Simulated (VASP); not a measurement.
# Which native defect does TiAs form most easily?, part 4 of 6

Wanted: a map of the native defects of TiAs, all in one supercell and at one level. The start is a cell from a database of measured crystal structures.

VASP 6.6.1, plane waves and PAW; the level of theory is named at each step.

So far. Step 6 (Reference Ti): The run ended after 6 ionic steps, 0.054 eV below its first step, once forces and stress met EDIFFG = -0.02. Step 6 (Reference Ti): Energy at zero smearing: -16.56426 eV.

The database entry behind the starting cell differs from later determinations by our own check (an axis about 2.0 % long against later determinations), so it need not match the best structure at ambient conditions.

**7. Relaxing the defect, 31 atoms, defect Ti vacancy**

This step: PBEsol; plane waves and PAW (As, Ti) (VASP 6.6.1).

System of this step: Ti15As16. The cell holds 31 atoms: 16 As and 15 Ti. Its edges and angles: a = 7.197 Å, b = 7.197 Å, c = 11.961 Å, α = 90.0°, β = 90.0°, γ = 120.0°. It derives from TiAs. Nearest the centre at fractional (0.333, 0.167, 0.883): As15 at 2.51 Å, As16 at 2.51 Å, As13 at 2.51 Å, As5 at 2.61 Å, As6 at 2.61 Å, As7 at 2.61 Å, Ti24 at 3.17 Å, Ti28 at 3.49 Å.

The host is treated as a metal, since its gap is under 0.3 eV or closed. The run keeps 6 symmetry operations, which cuts the number of k-points but bars distortions that break them. The atoms relax at the host's fixed cell.

Contents of INCAR:

```
SYSTEM = Ti15As16
PREC = Normal
ENCUT = 300
EDIFF = 1E-05
NELM = 120
ISMEAR = 1
SIGMA = 0.2
LREAL = Auto
ALGO = Fast
GGA = PS
NBANDS = 96
LASPH = .TRUE.
LORBIT = 11
LWAVE = .FALSE.
LCHARG = .TRUE.
KPAR = 4
NCORE = 2
IBRION = 2
NSW = 50
ISIF = 2
EDIFFG = -0.03
POTIM = 0.4
MAXMIX = 40
ISYM = 2
```

Contents of POSCAR:

```
Ti15As16
1.0
    7.1968045060      0.0000000000      0.0000000000
   -3.5984022530      6.2326155282      0.0000000000
    0.0000000000      0.0000000000     11.9612722151
As Ti
16 15
Direct
    0.3333333300      0.1666666700      0.2500000000
    0.3333333300      0.6666666700      0.2500000000
    0.8333333300      0.1666666700      0.2500000000
    0.8333333300      0.6666666700      0.2500000000
    0.1666666700      0.3333333300      0.7500000000
    0.1666666700      0.8333333300      0.7500000000
    0.6666666700      0.3333333300      0.7500000000
    0.6666666700      0.8333333300      0.7500000000
    0.0000000000      0.0000000000      0.5000000000
    0.0000000000      0.5000000000      0.5000000000
    0.5000000000      0.0000000000      0.5000000000
    0.5000000000      0.5000000000      0.5000000000
    0.0000000000      0.0000000000      0.0000000000
    0.0000000000      0.5000000000      0.0000000000
    0.5000000000      0.0000000000      0.0000000000
    0.5000000000      0.5000000000      0.0000000000
    0.3333333300      0.6666666700      0.8826302600
    0.8333333300      0.1666666700      0.8826302600
    0.8333333300      0.6666666700      0.8826302600
    0.1666666700      0.3333333300      0.3826302600
    0.1666666700      0.8333333300      0.3826302600
    0.6666666700      0.3333333300      0.3826302600
    0.6666666700      0.8333333300      0.3826302600
    0.3333333300      0.1666666700      0.6173697400
    0.3333333300      0.6666666700      0.6173697400
    0.8333333300      0.1666666700      0.6173697400
    0.8333333300      0.6666666700      0.6173697400
    0.1666666700      0.3333333300      0.1173697400
    0.1666666700      0.8333333300      0.1173697400
    0.6666666700      0.3333333300      0.1173697400
    0.6666666700      0.8333333300      0.1173697400
```

Contents of KPOINTS:

```
Automatic mesh
0
Gamma
4 4 2
0 0 0
```

PAW data sets: As and Ti (PBE family, release 64).

On the command line:

```sh
> mpirun -np 8 vasp_std
```

What it wrote:

```text
[banner, memory and clock lines left out]
running    8 mpi-ranks, on    1 nodes
 distrk:  each k-point on    2 cores,    4 groups
 distr:  one band on    2 cores,    1 groups

 POSCAR found type information on POSCAR AsTi
 POSCAR found :  2 types and      31 ions
 [... a notice as in an earlier step ...]

 LDA part: xc-table for (Slater+PW92), standard interpolation
 POSCAR, INCAR and KPOINTS ok, starting setup
 FFT: planning ... GRIDC
 FFT: planning ... GRID_SOFT
 FFT: planning ... GRID
 WAVECAR not read
 entering main loop
       N       E                     dE             d eps       ncg     rms          rms(c)
DAV:   1     0.734317065459E+03    0.73432E+03   -0.33757E+04  1536   0.824E+02
DAV:   2    -0.105663523837E+03   -0.83998E+03   -0.80306E+03  1536   0.244E+02
DAV:   3    -0.261240233641E+03   -0.15558E+03   -0.15158E+03  2144   0.991E+01
DAV:   4    -0.268760382022E+03   -0.75201E+01   -0.74478E+01  2000   0.237E+01
DAV:   5    -0.268907509385E+03   -0.14713E+00   -0.14686E+00  1968   0.333E+00    0.589E+01
RMM:   6    -0.231335040120E+03    0.37572E+02   -0.19372E+02  1537   0.449E+01    0.730E+00
RMM:   7    -0.236421302365E+03   -0.50863E+01   -0.56801E+01  1675   0.158E+01    0.129E+01
RMM:   8    -0.235158568192E+03    0.12627E+01   -0.66563E+00  1593   0.670E+00    0.957E+00
RMM:   9    -0.235373860599E+03   -0.21529E+00   -0.21109E+00  1729   0.269E+00    0.102E+01
RMM:  10    -0.235614929001E+03   -0.24107E+00   -0.93637E-01  1730   0.216E+00    0.101E+01
RMM:  11    -0.235796572838E+03   -0.18164E+00   -0.10884E+00  1707   0.254E+00    0.110E+01
RMM:  12    -0.237555126805E+03   -0.17586E+01   -0.48163E+00  2150   0.557E+00    0.211E+01
RMM:  13    -0.237513558879E+03    0.41568E-01   -0.72907E-01  1690   0.223E+00    0.224E+01
RMM:  14    -0.237368824904E+03    0.14473E+00   -0.35256E-01  1710   0.128E+00    0.221E+01
RMM:  15    -0.237146478169E+03    0.22235E+00   -0.15876E-01  1610   0.105E+00    0.209E+01
RMM:  16    -0.236833537542E+03    0.31294E+00   -0.10169E-01  1608   0.705E-01    0.193E+01
RMM:  17    -0.236596644181E+03    0.23689E+00   -0.85201E-02  1627   0.729E-01    0.184E+01
RMM:  18    -0.236324578897E+03    0.27207E+00   -0.92848E-02  1730   0.651E-01    0.176E+01
RMM:  19    -0.236198053325E+03    0.12653E+00   -0.35666E-02  1728   0.353E-01    0.168E+01
RMM:  20    -0.236035578835E+03    0.16247E+00   -0.27749E-02  1698   0.391E-01    0.161E+01
RMM:  21    -0.235788414619E+03    0.24716E+00   -0.76909E-02  2004   0.564E-01    0.148E+01
RMM:  22    -0.235199905792E+03    0.58851E+00   -0.44958E-01  2478   0.157E+00    0.113E+01
RMM:  23    -0.234682591499E+03    0.51731E+00   -0.65208E-01  2586   0.189E+00    0.696E+00
RMM:  24    -0.234517460452E+03    0.16513E+00   -0.16897E-01  2235   0.956E-01    0.517E+00
RMM:  25    -0.234432260950E+03    0.85200E-01   -0.78456E-02  2036   0.671E-01    0.390E+00
RMM:  26    -0.234376966828E+03    0.55294E-01   -0.60638E-02  1962   0.569E-01    0.279E+00
RMM:  27    -0.234330487278E+03    0.46480E-01   -0.12424E-01  2145   0.816E-01    0.119E+00
RMM:  28    -0.234323756707E+03    0.67306E-02   -0.18166E-02  1741   0.324E-01    0.692E-01
RMM:  29    -0.234321452887E+03    0.23038E-02   -0.14405E-02  1672   0.242E-01    0.188E-01
RMM:  30    -0.234321553955E+03   -0.10107E-03   -0.25104E-03  1694   0.105E-01    0.116E-01
RMM:  31    -0.234321595607E+03   -0.41653E-04   -0.52155E-04  1728   0.530E-02    0.105E-01
RMM:  32    -0.234321587575E+03    0.80326E-05   -0.16069E-04  1502   0.247E-02    0.106E-01
RMM:  33    -0.234321616288E+03   -0.28713E-04   -0.26610E-05  1095   0.182E-02    0.113E-01
RMM:  34    -0.234322108015E+03   -0.49173E-03   -0.18735E-03  2433   0.105E-01    0.150E-01
RMM:  35    -0.234322194375E+03   -0.86360E-04   -0.68831E-05  1432   0.209E-02    0.152E-01
RMM:  36    -0.234321778782E+03    0.41559E-03   -0.53994E-04  2097   0.642E-02    0.946E-02
RMM:  37    -0.234321680524E+03    0.98258E-04   -0.12835E-04  1736   0.281E-02    0.750E-02
RMM:  38    -0.234321592388E+03    0.88136E-04   -0.22321E-04  1923   0.340E-02    0.409E-02
RMM:  39    -0.234321576877E+03    0.15511E-04   -0.24844E-05  1013   0.139E-02    0.305E-02
RMM:  40    -0.234321566742E+03    0.10136E-04   -0.32273E-05  1158   0.100E-02    0.250E-02
RMM:  41    -0.234321564612E+03    0.21299E-05   -0.93086E-06   937   0.642E-03
   1 F= -.23432156E+03 E0= -.23433851E+03  d E =-.234322E+03
 curvature:   0.00 expect dE= 0.000E+00 dE for cont linesearch  0.000E+00
 trial: gam= 0.00000 g(F)=  0.172E+00 g(S)=  0.000E+00 ort = 0.000E+00 (trialstep = 0.100E+01)
 search vector abs. value=  0.172E+00
 bond charge predicted
       N       E                     dE             d eps       ncg     rms          rms(c)
DAV:   1    -0.234436954982E+03   -0.11539E+00   -0.41227E+00  1680   0.469E+00    0.715E-01
RMM:   2    -0.234591387745E+03   -0.15443E+00   -0.10375E+00  1548   0.319E+00    0.225E+00
RMM:   3    -0.234804951986E+03   -0.21356E+00   -0.90881E-01  1622   0.168E+00    0.381E+00
RMM:   4    -0.234628480991E+03    0.17647E+00   -0.19848E-01  1536   0.177E+00    0.278E+00
RMM:   5    -0.234501278433E+03    0.12720E+00   -0.26920E-01  1595   0.123E+00    0.198E+00
RMM:   6    -0.234515237371E+03   -0.13959E-01   -0.35508E-02  1549   0.605E-01    0.218E+00
RMM:   7    -0.234504028866E+03    0.11209E-01   -0.26919E-02  1691   0.359E-01    0.190E+00
RMM:   8    -0.234507839573E+03   -0.38107E-02   -0.40400E-03  1612   0.182E-01    0.188E+00
RMM:   9    -0.234476713699E+03    0.31126E-01   -0.51617E-02  2103   0.581E-01    0.142E+00
RMM:  10    -0.234471630722E+03    0.50830E-02   -0.40894E-03  1729   0.158E-01    0.127E+00
RMM:  11    -0.234459359004E+03    0.12272E-01   -0.24819E-02  2111   0.381E-01    0.937E-01
RMM:  12    -0.234456000379E+03    0.33586E-02   -0.52500E-03  1806   0.185E-01    0.743E-01
RMM:  13    -0.234455544285E+03    0.45609E-03   -0.95768E-04  1654   0.586E-02    0.642E-01
RMM:  14    -0.234454771858E+03    0.77243E-03   -0.39602E-04  1555   0.622E-02    0.536E-01
RMM:  15    -0.234453321217E+03    0.14506E-02   -0.34692E-03  2081   0.139E-01    0.344E-01
RMM:  16    -0.234452636427E+03    0.68479E-03   -0.24314E-03  2048   0.131E-01    0.162E-01
RMM:  17    -0.234452574392E+03    0.62035E-04   -0.20290E-04  1691   0.354E-02    0.113E-01
RMM:  18    -0.234452527213E+03    0.47179E-04   -0.43229E-04  1828   0.518E-02    0.499E-02
RMM:  19    -0.234452532629E+03   -0.54164E-05   -0.87084E-05  1427   0.197E-02
   2 F= -.23445253E+03 E0= -.23447026E+03  d E =-.130968E+00
[...]
3 F= -.23450989E+03 E0= -.23452854E+03  d E =-.188325E+00
[...]
4 F= -.23454752E+03 E0= -.23456645E+03  d E =-.376291E-01
[...]
5 F= -.23457146E+03 E0= -.23459069E+03  d E =-.615714E-01
[...]
6 F= -.23458567E+03 E0= -.23460538E+03  d E =-.142086E-01
[...]
7 F= -.23458695E+03 E0= -.23460683E+03  d E =-.154857E-01
 curvature:  -1.66 expect dE=-0.431E-02 dE for cont linesearch -0.621E-06
 trial: gam= 0.19408 g(F)=  0.260E-02 g(S)=  0.000E+00 ort = 0.830E-04 (trialstep = 0.181E+01)
 search vector abs. value=  0.332E-02
 bond charge predicted
       N       E                     dE             d eps       ncg     rms          rms(c)
DAV:   1    -0.234589455566E+03   -0.25098E-02   -0.26711E-01  1584   0.123E+00    0.193E-01
RMM:   2    -0.234590139878E+03   -0.68431E-03   -0.13575E-02  1551   0.377E-01    0.410E-01
RMM:   3    -0.234590416655E+03   -0.27678E-03   -0.49672E-03  1577   0.218E-01    0.237E-01
RMM:   4    -0.234589740748E+03    0.67591E-03   -0.18747E-03  1546   0.150E-01    0.146E-01
RMM:   5    -0.234589827480E+03   -0.86732E-04   -0.24803E-03  1627   0.107E-01    0.102E-01
RMM:   6    -0.234589669596E+03    0.15788E-03   -0.57402E-04  1539   0.903E-02    0.425E-02
RMM:   7    -0.234589668800E+03    0.79552E-06   -0.19323E-04  1577   0.236E-02    0.330E-02
RMM:   8    -0.234589667783E+03    0.10178E-05   -0.36917E-05  1145   0.157E-02
   8 F= -.23458967E+03 E0= -.23460961E+03  d E =-.272145E-02
 trial-energy change:   -0.002721  1 .order   -0.002685   -0.004732   -0.000637
 step:   2.0936(harm=  2.0936)  dis= 0.00747  next Energy=  -234.589680 (dE=-0.273E-02)
 reached required accuracy - stopping structural energy minimisation
```

The job ended after 3.7 min (8 MPI ranks of Intel Xeon Platinum 8259CL at 2.50GHz (Skylake/Cascade Lake), shared host; peak memory 1.8 GiB).

From OUTCAR (step 7):

```text
   NELECT =     140.0000    total number of electrons

 E-fermi :   4.9644

 k-point     1 :       0.0000    0.0000    0.0000
  band No.  band energies     occupation
    ...
     66       4.5020      2.00514
     67       4.5020      2.00514
     68       4.5222      2.00762
     69       4.8826      1.63258
     70       4.8826      1.63258
     71       5.0734      0.21263
     72       5.0734      0.21263
     73       5.4390     -0.00401
     74       5.4390     -0.00401
     75       5.5354     -0.00041
    ...

  Total       -4.7053879     -4.7053879     -3.7118647      0.0000000      0.0000000      0.0000000
  in kB      -14.0513675    -14.0513675    -11.0844795      0.0000000      0.0000000      0.0000000
  external PRESSURE =     -13.0624048 kB  Pullay stress =       0.0000000 kB

 POSITION                                       TOTAL-FORCE (eV/Angst)
 -----------------------------------------------------------------------------------
      1.79920      1.03877      2.99527         0.000000      0.000000     -0.015427
      0.01340      4.16281      2.97659         0.007097      0.004097     -0.005651
      5.39760      1.02330      2.97659        -0.000000     -0.008194     -0.005651
      3.58500      4.16281      2.97659        -0.007097      0.004097     -0.005651
      0.03612      2.05668      9.00994        -0.002274      0.001313      0.013867
     -1.79920      5.23556      9.00994        -0.000000     -0.002626      0.013867
      3.56228      2.05668      9.00994         0.002274      0.001313      0.013867
      1.79920      5.19385      8.97627         0.000000      0.000000      0.009675
      3.58706      6.22607      6.00369         0.002581      0.001490      0.017426
     -1.79920      3.11631      5.96734        -0.000000      0.000000     -0.025051
      0.01135      6.22607      6.00369        -0.002581      0.001490      0.017426
      1.79920      3.12941      6.00369        -0.000000     -0.002980      0.017426
      0.09745      0.05626     11.86163        -0.005193     -0.002998      0.012270
     -1.79920      3.11631      0.00917         0.000000      0.000000     -0.013534
      3.50095      0.05626     11.86163         0.005193     -0.002998      0.012270
      1.79920      3.00378     11.86163         0.000000      0.005996      0.012270
      0.00880      4.16016     10.56915        -0.001035     -0.000597     -0.003529
      5.39760      1.02860     10.56915         0.000000      0.001195     -0.003529
      3.58960      4.16016     10.56915         0.001035     -0.000597     -0.003529
      0.00729      2.07333      4.57132         0.007131     -0.004117     -0.015261
     -1.79920      5.20226      4.57132         0.000000      0.008234     -0.015261
      3.59111      2.07333      4.57132        -0.007131     -0.004117     -0.015261
      1.79920      5.19385      4.55368         0.000000      0.000000      0.004943
      1.79920      1.03877      7.42334        -0.000000      0.000000      0.012042
[...]
-----------------------------------------------------------------------------------
    total drift:                                0.000091     -0.000051     -0.005370

  FREE ENERGIE OF THE ION-ELECTRON SYSTEM (eV)
  ---------------------------------------------------
  free  energy   TOTEN  =      -234.5896677827 eV

  energy  without entropy=     -234.6495014353  energy(sigma->0) =     -234.60961233

[... 7 parts as in an earlier step ...]

[... 11 further parts left out ...]
```

The run keeps the 6 symmetry operations of its start, so it cannot find a distortion of lower symmetry.

Relaxation path:

```
step  energy less that of the first step (eV)  largest force (eV/Å)
   1                                   0.0000                0.9762
   2                                  -0.1310                0.6046
   3                                  -0.1883                0.6449
   4                                  -0.2260                0.4662
   5                                  -0.2499                0.1842
   6                                  -0.2641                0.0931
   7                                  -0.2654                0.1032
   8                                  -0.2681                0.0251
```

The atoms that moved most (Å):

| atom | dx | dy | dz | length |
| --- | --- | --- | --- | --- |
| As15 | -0.097 | 0.056 | -0.100 | 0.150 |
| As13 | 0.097 | 0.056 | -0.100 | 0.150 |
| As16 | 0.000 | -0.113 | -0.100 | 0.150 |
| Ti25 | -0.040 | -0.023 | 0.045 | 0.065 |
| Ti26 | 0.000 | 0.046 | 0.045 | 0.065 |
| Ti27 | 0.040 | -0.023 | 0.045 | 0.065 |
| As7 | -0.036 | -0.021 | 0.039 | 0.057 |
| As6 | 0.000 | 0.042 | 0.039 | 0.057 |

Final coordinates:

```xyz
31
Lattice="7.1968 0.0000 0.0000 -3.5984 6.2326 0.0000 0.0000 0.0000 11.9613" Properties=species:S:1:pos:R:3 pbc="T T T"
As    1.7992    1.0388    2.9953
As    0.0134    4.1628    2.9766
As    5.3976    1.0233    2.9766
As    3.5850    4.1628    2.9766
As    0.0361    2.0567    9.0099
As   -1.7992    5.2356    9.0099
As    3.5623    2.0567    9.0099
As    1.7992    5.1938    8.9763
As   -0.0113   -0.0066    6.0037
As   -1.7992    3.1163    5.9673
As    3.6097   -0.0066    6.0037
As    1.7992    3.1294    6.0037
As    0.0975    0.0563   -0.0996
As   -1.7992    3.1163    0.0092
As    3.5009    0.0563   -0.0996
As    1.7992    3.0038   -0.0996
Ti    0.0088    4.1602   10.5692
Ti    5.3976    1.0286   10.5692
Ti    3.5896    4.1602   10.5692
Ti    0.0073    2.0733    4.5713
Ti   -1.7992    5.2023    4.5713
Ti    3.5911    2.0733    4.5713
Ti    1.7992    5.1938    4.5537
Ti    1.7992    1.0388    7.4233
Ti   -0.0402    4.1319    7.4296
Ti    5.3976    1.0852    7.4296
Ti    3.6386    4.1319    7.4296
Ti    0.0101    2.0717    1.4098
Ti   -1.7992    5.2055    1.4098
Ti    3.5883    2.0717    1.4098
Ti    1.7992    5.1938    1.3640
```

Numbers from this step:

```
electronic cycles       : 111
electrons               : 140
free energy (TOTEN)     : -234.5897 eV
energy at zero smearing : -234.6096 eV
Fermi energy            : 4.964 eV
```

Valence density in the ac plane at fractional y = 0.167, through the centre, with atoms of As and Ti within 0.45 Å of it. It is the smooth field of the valence electrons, not physical close to the nuclei.

Values in units of 1e-1 e/Å³, 13 rows by 16 columns, each cell a mean:
```
3.1 3.5 2.8 1.6 0.7 0.5 0.7 1.5 2.7 3.5 3.2 2.5 2.8 3.5 2.9 2.4
1.7 1.5 1.1 0.6 0.3 0.2 0.3 0.6 1.0 1.5 1.7 2.4 6.3 9.7 6.9 2.8
2.6 2.7 2.2 1.4 0.8 0.6 0.8 1.3 2.1 2.7 2.6 2.3 2.3 2.6 2.3 2.2
2.9 3.2 3.0 2.4 1.8 1.6 1.8 2.3 3.0 3.3 2.9 2.3 2.0 2.0 2.0 2.2
1.7 1.7 1.7 2.2 5.5 8.4 6.0 2.4 1.7 1.7 1.7 2.1 5.4 8.5 5.9 2.3
2.4 2.5 2.4 2.3 3.9 5.4 4.1 2.4 2.3 2.5 2.4 2.3 3.9 5.3 4.1 2.4
3.4 4.1 3.5 2.3 1.4 1.1 1.4 2.1 3.4 4.1 3.5 2.4 1.4 1.1 1.4 2.2
2.1 2.6 2.2 1.5 1.1 1.0 1.1 1.5 2.1 2.6 2.2 1.5 1.1 1.0 1.1 1.5
1.7 1.4 1.6 2.5 3.7 4.0 3.7 2.7 1.7 1.4 1.6 2.4 3.6 3.9 3.6 2.6
2.3 1.4 2.2 4.7 4.5 0.4 4.0 5.0 2.3 1.4 2.1 4.6 4.5 0.5 4.0 5.0
1.9 1.3 1.8 3.2 4.7 4.5 4.7 3.5 1.9 1.3 1.8 3.3 4.7 4.5 4.7 3.5
1.7 2.0 1.9 1.6 1.4 1.4 1.4 1.5 1.9 2.0 1.8 1.5 1.4 1.4 1.4 1.4
3.2 4.2 3.7 2.2 1.1 0.8 1.1 2.0 3.6 4.2 3.3 2.1 1.2 1.0 1.2 1.9
```
Columns run along a (7.2 Å), rows up along c (12.0 Å). Atoms in or near the plane, at fractional coordinates: As at (0.33, 0.25), As at (0.83, 0.25), Ti at (0.83, 0.88), Ti at (0.33, 0.62), Ti at (0.84, 0.62).

The run ended after 8 ionic steps, 0.268 eV below its first step, once the forces on the free atoms met EDIFFG = -0.03.

The 6 first neighbours (As) lie 2.56 Å from the site on average (2.51 to 2.61) in the perfect crystal and 2.46 Å on average after the relaxation (-4.0 %, spread from 2.36 to 2.56 Å).

**8. This defect's formation energies, 31 atoms, defect vacancy, element Ti**

This step: point defect, PBEsol; plane waves and PAW (VASP 6.6.1).

Derived from the runs above.

This step gave:

```
formation energy of the neutral defect : 2.431 eV
host formation enthalpy                : -0.9695 eV/atom
```

Formation energy:

```
formation energy (eV)  largest move (Å)
                2.431            0.1503
```

E_f is E(defect cell) less E(perfect cell), corrected for the atoms exchanged with their references.

References, in eV an atom: As -5.112 (crystal R-3m) and Ti -8.282 (crystal P6_3/mmc). They were run at the supercell's cutoff and functional, without U, and count each element from its own phase.

(Part 4 of 6 ends here.)

[Lines on the potential files, build, host, timing and source positions are cut from VASP's logs without a mark.]

[Logs are printed without paths, hosts, clocks, repeated set-up lines and the standing remarks that a program may print on its own settings, such as how far it seeks lower states.]

[Hosts, paths, dates, database ids (printed as entryN), source tags and the programs' standing remarks are cut or masked in the printed files.]

[Runs that stopped without an error message from VASP are left out.]

[In band tables of VASP the shares of atoms and orbitals are scaled to a sum of 1 inside the atoms' spheres.]
